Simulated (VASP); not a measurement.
**Sn2Pt: equation of state with LDA**

The system is Sn2Pt.

```xyz
3
Lattice="0.0000 3.2072 3.2072 3.2072 0.0000 3.2072 3.2072 3.2072 0.0000" Properties=species:S:1:pos:R:3 pbc="T T T"
Pt    0.0000    0.0000    0.0000
Sn    4.8108    4.8108    4.8108
Sn    1.6036    1.6036    1.6036
```

```yaml
Program: VASP 6.6.1
Task: equation of state
Functional: LDA
Potentials_or_basis: VASP PAW LDA potentials, release 64 (Pt, Sn_d)
Cutoff: 520 eV
k_mesh: 6 × 6 × 6
Occupations: fermi-dirac, width 0.05 eV
Spin: no spin polarisation
Ladder: gaps
Further_INCAR_settings: ALGO = Normal; EDIFF = 1e-07
```

The equilibrium volume is 22.00 Å³/atom. The bulk modulus is 104 GPa and the pressure derivative of the bulk modulus is 4.3 (rough: it moves with the points fitted).

Energy against volume, from the lowest point:
```
volume (Å³/atom)  energy (meV/atom)
          21.114              12.34
          21.554               2.99
          21.994               0.00
          22.433               2.68
          22.873              10.52
```

All runs of the series together: 2.7 min on 1 thread of Intel(R) Xeon(R) Platinum 8488C (Sapphire Rapids), with other jobs on the host.

The run has no spin-orbit coupling, so splittings on Pt are missing.
